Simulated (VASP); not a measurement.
# Li2O: Li into a neighbouring Li vacancy, part 3 of 5

How hard is this move in Li2O: Li into a neighbouring Li vacancy? Both ends are relaxed first, then a band of images between them. The start is a computed cell from the Materials Project.

VASP 6.6.1; PBEsol; plane waves and PAW (O, Li).

So far. Step 2 (Relax the host): The run ended after 3 ionic steps, 0.009 eV below its first step, once forces and stress met EDIFFG = -0.02. Step 3 (Relax the start): The run ended after 11 ionic steps, 1.138 eV below its first step, once the forces on the free atoms met EDIFFG = -0.05.

### Step 4. Relax the end

The end state is relaxed in the same way, so that both ends share their errors.

This cell carries charge -1, set by NELECT and balanced by a uniform background.

The input, INCAR:

```
SYSTEM = Li23O12
PREC = Normal
ENCUT = 400
EDIFF = 1E-05
NELM = 120
ISMEAR = 0
SIGMA = 0.05
LREAL = Auto
ALGO = Fast
GGA = PS
NELECT = 96
NBANDS = 72
LORBIT = 11
LWAVE = .FALSE.
LCHARG = .FALSE.
KPAR = 6
IBRION = 2
NSW = 60
ISIF = 2
EDIFFG = -0.05
POTIM = 0.4
MAXMIX = 40
ISYM = 0
```

The input, POSCAR:

```
Li23O12
1.0
    0.0000000000      4.5970340762      4.5970340762
    4.5970340762      0.0000000000      4.5970340762
    6.8955511143      6.8955511143      0.0000000000
O Li
12 23
Direct
   -0.0060320835     -0.0005561584      0.0014814292
   -0.0055541056      0.0025584134      0.3367132762
    0.0011234936      0.0025838631      0.6653624975
   -0.0015983312      0.4984894584      0.0011054337
   -0.0018219255      0.5047189649      0.3315493018
   -0.0119965454      0.5012668915      0.6702421325
    0.5020232485     -0.0063779034      0.0060411436
    0.5021730165     -0.0058306861      0.3335929134
    0.5015007722      0.0008137727      0.6646564647
    0.5011021279      0.4981298410      0.0000712253
    0.4990742840      0.4967908776      0.3330228466
    0.4951636739      0.5000815457      0.6666311991
    0.1215977018      0.1281677903      0.4187806089
    0.1224746135      0.1265311134      0.7504629286
    0.1221676746      0.6227886528      0.0860406750
    0.1196055295      0.6257998605      0.4185504706
    0.1296491497      0.6274306336      0.7457678210
    0.6232549345      0.1174441801      0.0849609978
    0.6264454320      0.1225249331      0.4183121665
    0.6283957063      0.1246503958      0.7484076753
    0.6283020938      0.6226079168      0.0868529417
    0.6258569272      0.6238276583      0.4157299892
    0.6250765727      0.6256802889      0.7498618582
    0.3791890917      0.3683104296      0.2496135453
    0.3818049003      0.3739262993      0.5806464798
    0.1222502072      0.1236940461      1.0856339584
    0.3681899496      0.8768533995      0.2570931540
    0.3735031349      0.8697328032      0.5845835198
    0.3763020757      0.8790329755      0.9144671155
    0.8670998247      0.3830816079      0.2474029148
    0.8812979985      0.3694333682      0.5823530848
    0.8754674754      0.3824873502      0.9132657065
    0.8691004803      0.8825215008      0.2508447290
    0.8736602134      0.8708334669      0.5841581617
    0.8681860221      0.8805258264      0.9183982902
```

The input, KPOINTS:

```
Automatic mesh
0
Gamma
2 2 2
0 0 0
```

The projector-augmented-wave data sets are O and Li (PBE family, release 64).

On the command line:

```sh
$ mpirun -np 6 vasp_std
```

Log:

```text
[... set-up lines as in an earlier step ...]
 entering main loop
       N       E                     dE             d eps       ncg     rms          rms(c)
DAV:   1     0.393690538022E+03    0.39369E+03   -0.38355E+04  1152   0.959E+02
DAV:   2    -0.148552623591E+03   -0.54224E+03   -0.51799E+03  1464   0.230E+02
DAV:   3    -0.188178661854E+03   -0.39626E+02   -0.39366E+02  1376   0.668E+01
DAV:   4    -0.188585406405E+03   -0.40674E+00   -0.40632E+00  1384   0.715E+00
DAV:   5    -0.188589773179E+03   -0.43668E-02   -0.43661E-02  1368   0.714E-01BRMIX: very serious problems
 the old and the new charge density differ
 old charge density:    95.00000 new   95.99998
BRMIX: very serious problems
 the old and the new charge density differ
 old charge density:    95.00000 new   95.99998
BRMIX: very serious problems
 the old and the new charge density differ
 old charge density:    95.00000 new   95.99998
BRMIX: very serious problems
 the old and the new charge density differ
 old charge density:    95.00000 new   95.99998
BRMIX: very serious problems
 the old and the new charge density differ
 old charge density:    95.00000 new   95.99998
BRMIX: very serious problems
 the old and the new charge density differ
 old charge density:    95.00000 new   95.99998
    0.235E+01
RMM:   6    -0.169777754206E+03    0.18812E+02   -0.78420E+01  1152   0.245E+01    0.883E+00
RMM:   7    -0.169568099914E+03    0.20965E+00   -0.42928E+00  1152   0.524E+00    0.552E+00
RMM:   8    -0.169349748288E+03    0.21835E+00   -0.11924E+00  1152   0.495E+00    0.135E+00
RMM:   9    -0.169312790615E+03    0.36958E-01   -0.78308E-02  1152   0.914E-01    0.840E-01
RMM:  10    -0.169326355870E+03   -0.13565E-01   -0.32209E-01  1152   0.155E+00    0.804E-01
RMM:  11    -0.169313182405E+03    0.13173E-01   -0.23166E-02  1152   0.459E-01    0.380E-01
RMM:  12    -0.169310966177E+03    0.22162E-02   -0.15028E-02  1152   0.384E-01    0.386E-02
RMM:  13    -0.169311069423E+03   -0.10325E-03   -0.54462E-04  1152   0.758E-02    0.377E-02
RMM:  14    -0.169311067232E+03    0.21905E-05   -0.27182E-04  1151   0.436E-02    0.117E-02
RMM:  15    -0.169311068500E+03   -0.12677E-05   -0.36981E-05   968   0.178E-02
   1 F= -.16931107E+03 E0= -.16931107E+03  d E =-.169311E+03
 curvature:   0.00 expect dE= 0.000E+00 dE for cont linesearch  0.000E+00
 trial: gam= 0.00000 g(F)=  0.747E+00 g(S)=  0.000E+00 ort = 0.000E+00 (trialstep = 0.100E+01)
 search vector abs. value=  0.747E+00
 bond charge predicted
       N       E                     dE             d eps       ncg     rms          rms(c)
DAV:   1    -0.169817970643E+03   -0.50690E+00   -0.70744E+01  1264   0.306E+01    0.110E+00
RMM:   2    -0.170343296961E+03   -0.52533E+00   -0.33795E+00  1152   0.624E+00    0.444E+00
RMM:   3    -0.170020814963E+03    0.32248E+00   -0.32720E-01  1152   0.202E+00    0.275E+00
RMM:   4    -0.169924123393E+03    0.96692E-01   -0.13597E+00  1152   0.341E+00    0.855E-01
RMM:   5    -0.169905640264E+03    0.18483E-01   -0.75582E-02  1152   0.861E-01    0.288E-01
RMM:   6    -0.169907956776E+03   -0.23165E-02   -0.51456E-02  1152   0.673E-01    0.359E-01
RMM:   7    -0.169904576463E+03    0.33803E-02   -0.76063E-03  1152   0.268E-01    0.106E-01
RMM:   8    -0.169904602191E+03   -0.25728E-04   -0.31797E-03  1152   0.171E-01    0.395E-02
RMM:   9    -0.169904593703E+03    0.84878E-05   -0.17782E-04  1085   0.419E-02    0.357E-02
RMM:  10    -0.169904568907E+03    0.24796E-04   -0.42726E-05   932   0.199E-02    0.182E-02
RMM:  11    -0.169904563232E+03    0.56750E-05   -0.16066E-05   763   0.125E-02
   2 F= -.16990456E+03 E0= -.16990456E+03  d E =-.593495E+00
[... from here on, the cycles between the ionic steps are left out ...]
   3 F= -.17021127E+03 E0= -.17021127E+03  d E =-.900202E+00
   4 F= -.17037359E+03 E0= -.17037359E+03  d E =-.162318E+00
   5 F= -.17047146E+03 E0= -.17047146E+03  d E =-.260194E+00
   6 F= -.17051715E+03 E0= -.17051715E+03  d E =-.456808E-01
   7 F= -.17053316E+03 E0= -.17053316E+03  d E =-.617006E-01
   8 F= -.17055264E+03 E0= -.17055264E+03  d E =-.194763E-01
   9 F= -.17055549E+03 E0= -.17055549E+03  d E =-.223255E-01
  10 F= -.17056116E+03 E0= -.17056116E+03  d E =-.566920E-02
  11 F= -.17056257E+03 E0= -.17056257E+03  d E =-.707709E-02
 curvature:  -2.69 expect dE=-0.356E-02 dE for cont linesearch -0.351E-05
 trial: gam= 0.36705 g(F)=  0.132E-02 g(S)=  0.000E+00 ort = 0.782E-04 (trialstep = 0.262E+01)
 search vector abs. value=  0.201E-02
 bond charge predicted
       N       E                     dE             d eps       ncg     rms          rms(c)
DAV:   1    -0.170563823546E+03   -0.12605E-02   -0.70106E-01  1272   0.333E+00    0.123E-01
RMM:   2    -0.170564851712E+03   -0.10282E-02   -0.13649E-02  1152   0.444E-01    0.786E-02
RMM:   3    -0.170564904278E+03   -0.52566E-04   -0.18749E-03  1152   0.154E-01    0.962E-02
RMM:   4    -0.170564749136E+03    0.15514E-03   -0.27486E-04  1152   0.562E-02    0.687E-02
RMM:   5    -0.170564664946E+03    0.84190E-04   -0.51012E-04  1152   0.658E-02    0.273E-02
RMM:   6    -0.170564665938E+03   -0.99140E-06   -0.53212E-05  1036   0.219E-02
  12 F= -.17056467E+03 E0= -.17056467E+03  d E =-.209842E-02
 trial-energy change:   -0.002098  1 .order   -0.002095   -0.003546   -0.000643
 step:   3.2015(harm=  3.2015)  dis= 0.00867  next Energy=  -170.564733 (dE=-0.217E-02)
 reached required accuracy - stopping structural energy minimisation
```

It took 5.3 min on 6 MPI ranks of AMD EPYC 7571, shared host; peak memory 1.6 GiB.

Parts of OUTCAR (step 4):

```text
NELECT = 96

 ion  position               nearest neighbor table
   1  0.994  0.999  0.001-  35 1.96  18 1.97  33 1.99  14 2.00  15 2.00  26 2.01  29 2.03  32 2.03

 Found      8 irreducible k-points:

 E-fermi :   1.0946

 k-point     1 :       0.0000    0.0000    0.0000
  band No.  band energies     occupation
    ...
     44       0.5386      2.00000
     45       0.5434      2.00000
     46       0.7699      2.00000
     47       0.7922      2.00000
     48       0.7952      2.00000
     49       5.7189      0.00000
     50       5.9145      0.00000
     51       6.6006      0.00000
     52       6.6159      0.00000
     53       6.7910      0.00000
    ...

 k-point     2 :       0.5000    0.0000    0.0000
  band No.  band energies     occupation
    ...
     44       0.2962      2.00000
     45       0.5333      2.00000
     46       0.5419      2.00000
     47       0.5948      2.00000
     48       0.6439      2.00000
     49       6.8015      0.00000
     50       6.8853      0.00000
     51       7.2918      0.00000
     52       7.4012      0.00000
     53       7.6102      0.00000
    ...

  Total       -2.1131314     -2.1357678     -2.1057746      0.0801033      0.0599763      0.0690793
  in kB      -11.6166970    -11.7411380    -11.5762539      0.4403586      0.3297130      0.3797554
  external PRESSURE =     -11.6446963 kB  Pullay stress =       0.0000000 kB

 POSITION                                       TOTAL-FORCE (eV/Angst)
 -----------------------------------------------------------------------------------
      6.86996      6.86540      0.02694         0.008265      0.006499      0.001675
      2.30458      6.89725      4.59825        -0.016032     -0.014282      0.000990
      4.61575      9.20822      4.59277         0.003787      0.003237     -0.001099
      2.36047      4.55231      6.83128         0.005844     -0.004612     -0.009516
      4.57525      2.29375      2.30361         0.007847     -0.008095      0.010573
      6.89727      9.20581      6.87062        -0.002843     -0.000699      0.003349
      4.55605      2.35503      6.83179        -0.004219      0.006927     -0.005947
      2.29809      4.56986      2.30459        -0.004568      0.009476      0.003231
      9.21031      6.89268      6.87100        -0.003724     -0.001641      0.001327
      2.35888      2.35303      4.63667         0.002876      0.004801     -0.002184
      4.61144      4.60709      4.57039        -0.016815     -0.021098      0.021276
      6.82472      6.82076      4.67116         0.002444     -0.004769     -0.008263
      3.44834      3.44186      1.11677        -0.018071     -0.011533     -0.001126
      5.75594      5.75205      1.13781         0.008479      0.006195     -0.001919
      3.22485      1.14943      3.44251         0.002912      0.009146     -0.000887
      5.78291      3.42124      3.43642         0.021412     -0.009109     -0.008279
      8.04836      5.97955      3.44325        -0.021679      0.010741      0.014617
      1.15369      3.21580      3.44378         0.009195      0.008668     -0.002348
      3.42712      5.78082      3.43499        -0.013250      0.013085     -0.004368
      5.98016      8.04175      3.44596         0.014081     -0.005315     -0.003629
      3.46640      3.46141      5.72221        -0.008274     -0.006292      0.001211
      5.73088      5.72709      5.79065         0.008048      0.003595      0.001404
      8.04752      8.04049      5.51024        -0.008598     -0.004041     -0.008830
      3.45850      3.45413      3.45355         0.016385      0.018658     -0.012076
      5.73742      5.73254      3.45881         0.004093     -0.002178      0.012997
      1.14323      1.14014      1.37967         0.007813     -0.006060     -0.006027
      5.73902      3.44257      5.73100        -0.007863      0.002652      0.002262
      8.03494      5.73081      5.74722        -0.010504     -0.002348      0.003222
     10.34451      8.08008      5.73968         0.000150     -0.005210     -0.004167
      3.44814      5.73404      5.72928        -0.006672     -0.011430      0.004021
      5.73765      8.03074      5.74808        -0.002741     -0.008905      0.006177
      8.08419     10.33867      5.73983         0.000613      0.005543     -0.007185
      5.67349      5.66669      8.12992         0.007332      0.006773     -0.008644
      8.14265      8.14058      7.94428         0.009930      0.006959     -0.001147
     10.34930     10.34448      8.00171         0.004347      0.004662      0.009307
 -----------------------------------------------------------------------------------
    total drift:                               -0.006874     -0.002817      0.002781

  FREE ENERGIE OF THE ION-ELECTRON SYSTEM (eV)
  ---------------------------------------------------
  free  energy   TOTEN  =      -170.5646659377 eV

  energy  without entropy=     -170.5646659377  energy(sigma->0) =     -170.56466594

 total charge
# of ion       s       p       d       tot
------------------------------------------
    1        1.557   3.494   0.000   5.051
    2        1.557   3.496   0.000   5.052
    3        1.557   3.496   0.000   5.052
    4        1.559   3.529   0.000   5.088
    5        1.556   3.500   0.000   5.056
    6        1.557   3.495   0.000   5.051
    7        1.559   3.529   0.000   5.088
    8        1.556   3.499   0.000   5.055
    9        1.557   3.495   0.000   5.051
   10        1.559   3.529   0.000   5.088
   11        1.556   3.514   0.000   5.070
   12        1.558   3.523   0.000   5.081
   13        0.136   0.285   0.000   0.420
   14        0.142   0.304   0.000   0.447
   15        0.132   0.273   0.000   0.404
   16        0.133   0.279   0.000   0.412
   17        0.128   0.262   0.000   0.390
   18        0.132   0.273   0.000   0.404
   19        0.133   0.279   0.000   0.412
   20        0.128   0.262   0.000   0.390
   21        0.155   0.339   0.000   0.494
   22        0.142   0.302   0.000   0.444
   23        0.129   0.265   0.000   0.394
   24        0.139   0.296   0.000   0.436
   25        0.139   0.293   0.000   0.432
   26        0.132   0.272   0.000   0.404
   27        0.138   0.293   0.000   0.431
   28        0.137   0.290   0.000   0.427
   29        0.141   0.300   0.000   0.441
   30        0.138   0.293   0.000   0.431
   31        0.138   0.290   0.000   0.428
   32        0.141   0.300   0.000   0.441
   33        0.128   0.265   0.000   0.393
   34        0.130   0.269   0.000   0.399
   35        0.140   0.299   0.000   0.439
--------------------------------------------------
tot         21.818  48.681   0.000  70.499

[... 6 parts as in an earlier step ...]

[... 5 further parts left out ...]
```

Relaxation path:

| step | energy less that of the first step (eV) | largest force (eV/Å) |
| --- | --- | --- |
| 1 | 0.0000 | 1.6183 |
| 2 | -0.5935 | 0.8895 |
| 3 | -0.9002 | 0.5496 |
| 4 | -1.0625 | 0.3406 |
| 5 | -1.1604 | 0.3975 |
| 6 | -1.2061 | 0.2868 |
| 7 | -1.2221 | 0.2367 |
| 8 | -1.2416 | 0.1267 |
| 9 | -1.2444 | 0.1159 |
| 10 | -1.2501 | 0.0691 |
| 11 | -1.2515 | 0.0535 |
| 12 | -1.2536 | 0.0344 |

The atoms that moved most (Å):

| atom | dx | dy | dz | length |
| --- | --- | --- | --- | --- |
| Li26 | -0.016 | -0.012 | 0.249 | 0.250 |
| Li20 | 0.246 | -0.008 | -0.016 | 0.247 |
| Li17 | 0.022 | 0.241 | -0.037 | 0.245 |
| Li18 | 0.028 | -0.235 | 0.039 | 0.240 |
| Li23 | 0.001 | -0.004 | -0.240 | 0.240 |
| Li15 | -0.231 | -0.005 | 0.018 | 0.232 |
| Li34 | 0.111 | 0.096 | -0.075 | 0.165 |
| Li33 | -0.113 | -0.058 | 0.078 | 0.149 |

Final coordinates:

```
O Li
1.0
     0.00000    4.59703    4.59703
     4.59703    0.00000    4.59703
     6.89555    6.89555    0.00000
O Li
12 23
Direct
  0.00243 0.00343 0.99400
  0.99966 0.00061 0.33381
  0.99904 0.00003 0.66936
  0.98141 0.50461 0.00591
  0.00240 0.49870 0.33104
  0.99838 0.49620 0.66945
  0.50367 0.98246 0.00575
  0.49775 0.00357 0.33089
  0.49525 0.99941 0.66942
  0.50367 0.50495 0.00546
  0.49663 0.49758 0.33704
  0.50763 0.50849 0.65073
  0.12076 0.12217 0.41863
  0.12333 0.12418 0.75195
  0.14869 0.60016 0.06756
  0.11690 0.63063 0.41822
  0.14949 0.59952 0.76750
  0.59885 0.15028 0.06712
  0.62961 0.11761 0.41860
  0.59903 0.15057 0.76687
  0.62184 0.62292 0.08742
  0.62941 0.63024 0.41094
  0.59856 0.60009 0.76700
  0.37515 0.37610 0.25082
  0.37567 0.37673 0.58089
  0.14972 0.15040 0.06553
  0.37356 0.87311 0.25020
  0.37449 0.87571 0.58143
  0.37799 0.87057 0.91979
  0.87178 0.37452 0.25037
  0.87460 0.37578 0.58156
  0.86951 0.37909 0.91965
  0.88352 0.88500 0.23278
  0.86384 0.86429 0.60466
  0.86979 0.87084 0.92031
```

This step gave:

* electronic cycles: 98
* free energy (TOTEN): -170.5647 eV
* Fermi energy: 1.095 eV
* gap on the k-mesh: 4.909 eV
* least direct gap on the k-mesh: 4.924 eV

The run ended after 12 ionic steps, 1.254 eV below its first step, once the forces on the free atoms met EDIFFG = -0.05.

(Part 3 of 5 ends here.)

[Lines on the potential files, build, host, timing and source positions are cut from VASP's logs without a mark.]

[Logs are printed without paths, hosts, clocks, repeated set-up lines and the standing remarks that a program may print on its own settings, such as how far it seeks lower states.]

[Hosts, paths, dates, database ids (printed as entryN), source tags and the programs' standing remarks are cut or masked in the printed files.]

[Runs that stopped without an error message from VASP are left out.]
